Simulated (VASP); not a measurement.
# EuO: magnetic orders, part 3 of 3

Is EuO a ferromagnet or an antiferromagnet at this level? The start is a cell from a database of measured crystal structures.

VASP 6.6.1, plane waves and PAW; the level of theory is named at each step.

Still holding for the runs below: The magnetic state follows from one typed start and may not be the lowest.

So far, largest spin moment in the PAW sphere (μB): step 2 (magnetic order, 2 atoms, start order ferro) 6.72.

## 3. Magnetic order, 4 atoms, start order antiferro q=(0,1/2,1/2) (continued)

Level of this step: PBE, DFT+U (Eu f 6 eV), spin-polarised, from moments of both signs; plane waves and PAW (Eu, O) (VASP).

Valence density in the ac plane of the conventional cell at fractional y = 0.000, with atoms of Eu and O within 0.2 Å of it. It is the smooth field of the valence electrons, not physical close to the nuclei.

Ten even steps from '_' (0.07 × 1e0 e/Å³) to '@' (9.63 × 1e0 e/Å³), each cell a mean:
```
@@++..____..==++::______--##
==::________....________..--
____________________________
____________________________
____________......__________
--..______::++**--..______::
##--______==@@@@**..____..++
++::______--##@@++..____..==
..________..--==::________..
____________________________
____________________________
....______________________..
**--..______::--..______::++
@@**..____..++##--______==@@
```
Columns run along a (5.1 Å), rows up along c (5.1 Å), edges of the conventional cell, whose origin can differ from the input's. Atoms in or near the plane, at fractional coordinates: Eu at (0.00, 0.00), Eu at (0.50, 0.50), O at (0.50, 0.00), O at (0.00, 0.50).

The largest moment at the end is 6.70 μB, and the moments of the cell sum to 0.00 μB.

## 4. Magnetic order, 4 atoms, start order antiferro q=(0,0,1/2)

INCAR

```
SYSTEM = EuO
PREC = Accurate
ENCUT = 480
EDIFF = 1E-06
NELM = 150
ISMEAR = -1
SIGMA = 0.1
LREAL = .FALSE.
ALGO = Normal
GGA = PE
NBANDS = 31
ISPIN = 2
MAGMOM = 7 -7 0 0
LDAU = .TRUE.
LDAUTYPE = 2
LDAUL = 3 -1
LDAUU = 6 0
LDAUJ = 0 0
LDAUPRINT = 1
LASPH = .TRUE.
LMAXMIX = 6
AMIX = 0.2
BMIX = 1E-04
AMIX_MAG = 0.8
BMIX_MAG = 1E-04
LORBIT = 11
LWAVE = .FALSE.
LCHARG = .FALSE.
KPAR = 4
```

POSCAR

```
EuO
1.0
    0.0000000000      2.5719500000      2.5719500000
    2.5719500000      0.0000000000      2.5719500000
    5.1439000000      5.1439000000      0.0000000000
Eu O
2 2
Direct
    0.0000000000      0.0000000000      0.0000000000
    0.0000000000      0.0000000000      0.5000000000
    0.5000000000      0.5000000000      0.2500000000
    0.5000000000      0.5000000000      0.7500000000
```

KPOINTS

```
Automatic mesh
0
Gamma
10 10 5
0 0 0
```

PAW data sets: Eu and O (PBE family, release 64).

Command:

```bash
> mpirun -np 4 vasp_std
```

The log of the run:

```text
[banner, memory and clock lines left out]
running    4 mpi-ranks, on    1 nodes
[...]
LDA part: xc-table for (Slater+PW92), standard interpolation
|                                                                             |
|           W    W    AA    RRRRR   N    N  II  N    N   GGGG   !!!           |
|           W    W   A  A   R    R  NN   N  II  NN   N  G    G  !!!           |
|           W    W  A    A  R    R  N N  N  II  N N  N  G       !!!           |
|           W WW W  AAAAAA  RRRRR   N  N N  II  N  N N  G  GGG   !            |
|           WW  WW  A    A  R   R   N   NN  II  N   NN  G    G                |
|           W    W  A    A  R    R  N    N  II  N    N   GGGG   !!!           |
|                                                                             |
|     Your reciprocal lattice and k-lattice belong to different lattice       |
|     classes:                                                                |
|                                                                             |
|        The reciprocal lattice is rhombohedral (trigonal),                   |
|        whereas your k-lattice is body-centered cubic.                       |
|                                                                             |
|     Results are often still useful ...                                      |
|                                                                             |

 POSCAR, INCAR and KPOINTS ok, starting setup
[...]
entering main loop
       N       E                     dE             d eps       ncg     rms          rms(c)
DAV:   1     0.401433149764E+03    0.40143E+03   -0.16139E+04  9937   0.628E+03
DAV:   2     0.632035584487E+02   -0.33823E+03   -0.29962E+03 10846   0.536E+02
DAV:   3    -0.218824395709E+02   -0.85086E+02   -0.83303E+02 12497   0.332E+02
DAV:   4    -0.311168619029E+02   -0.92344E+01   -0.91776E+01 13785   0.915E+01
[...]
DAV:  18    -0.422143934881E+02   -0.84307E-05   -0.55733E-05 12575   0.188E-01    0.682E-02
DAV:  19    -0.422143954124E+02   -0.19243E-05   -0.21995E-05 12329   0.483E-02    0.596E-02
DAV:  20    -0.422143960073E+02   -0.59482E-06   -0.61537E-06  9796   0.239E-02
   1 F= -.42214396E+02 E0= -.42210519E+02  d E =-.775357E-02  mag=     0.0000
```

Elapsed: 76 s, on 4 MPI ranks of Intel Xeon 6975P-C (Granite Rapids), shared host; peak memory 1.4 GiB.

OUTCAR, selected parts (step 4):

```text
  Total        0.5905011      0.5905011      0.5905011      0.0565302     -0.0565302     -0.0565302
  in kB       13.9022056     13.9022056     13.9022056      1.3308950     -1.3308950     -1.3308950
  external PRESSURE =      13.9022056 kB  Pullay stress =       0.0000000 kB

 POSITION                                       TOTAL-FORCE (eV/Angst)
 -----------------------------------------------------------------------------------
      0.00000      0.00000      0.00000        -0.000000     -0.000000     -0.000000
      2.57195      2.57195      0.00000         0.000000      0.000000      0.000000
      2.57195      2.57195      2.57195        -0.000000     -0.000000      0.000000
      5.14390      5.14390      2.57195         0.000000      0.000000     -0.000000
 -----------------------------------------------------------------------------------
    total drift:                                0.000000      0.000000      0.000000

  FREE ENERGIE OF THE ION-ELECTRON SYSTEM (eV)
  ---------------------------------------------------
  free  energy   TOTEN  =       -42.2143960073 eV

  energy  without entropy=      -42.2066424409  energy(sigma->0) =      -42.21051922

 magnetization (x)
# of ion       s       p       d       f       tot
--------------------------------------------------
    1       -0.014  -0.116   0.043   6.793   6.706
    2        0.014   0.116  -0.043  -6.793  -6.706
    3        0.000   0.000   0.000   0.000   0.000
    4        0.000   0.000   0.000   0.000   0.000
--------------------------------------------------
tot          0.000   0.000   0.000   0.000   0.000

[... 3 further parts left out ...]
[key lines of the parts left out:]
E-fermi :   3.9846
```

Spin moment in the PAW sphere by atom:

```tsv
atom	spin moment in the PAW sphere (μB)
Eu1	6.71
Eu2	-6.71
O3	0.00
O4	0.00
```

The largest moment at the end is 6.71 μB, and the moments of the cell sum to 0.00 μB.

## 5. Summary

This step: collinear magnetic orders, PBE, DFT+U (Eu f 6 eV); plane waves and PAW (VASP 6.6.1).

No new run; the numbers come from the runs before.

Numbers from this step:

```
mean moment in the lowest run : 6.724 μB
```

Orders, by row:

```tsv
order	signs	energy above the lowest (meV/magnetic atom)	total moment (μB)	mean moment on carriers (μB)	gap on the mesh (eV)	signs at the end, of the atoms given a moment
ferro	+	0	7	6.724	0	+
antiferro q=(0,1/2,1/2)	+-	23.24	0	6.699	0.4182	+-
antiferro q=(0,0,1/2)	+-	21.88	0	6.706	0.569	+-
```

## 6. What came out

- lowest order: fm
- mean moment in the lowest run: 6.72 μB

**Reading.** The lowest run started as ferro and holds 6.72 μB on average over the atoms that were given a moment; the next state, from antiferro q=(0,0,1/2), lies 21.9 meV a magnetic atom higher. It ends with the signs + and a net moment of 7.00 μB a cell: all moments parallel. Only these collinear orders were tried, and their comparison leaves spin-orbit coupling out.

[Lines on the potential files, build, host, timing and source positions are cut from VASP's logs without a mark.]

[Logs are printed without paths, hosts, clocks, repeated set-up lines and the standing remarks that a program may print on its own settings, such as how far it seeks lower states.]

[Hosts, paths, dates, database ids (printed as entryN), source tags and the programs' standing remarks are cut or masked in the printed files.]

[Runs that stopped without an error message from VASP are left out.]

[In band tables of VASP the shares of atoms and orbitals are scaled to a sum of 1 inside the atoms' spheres.]
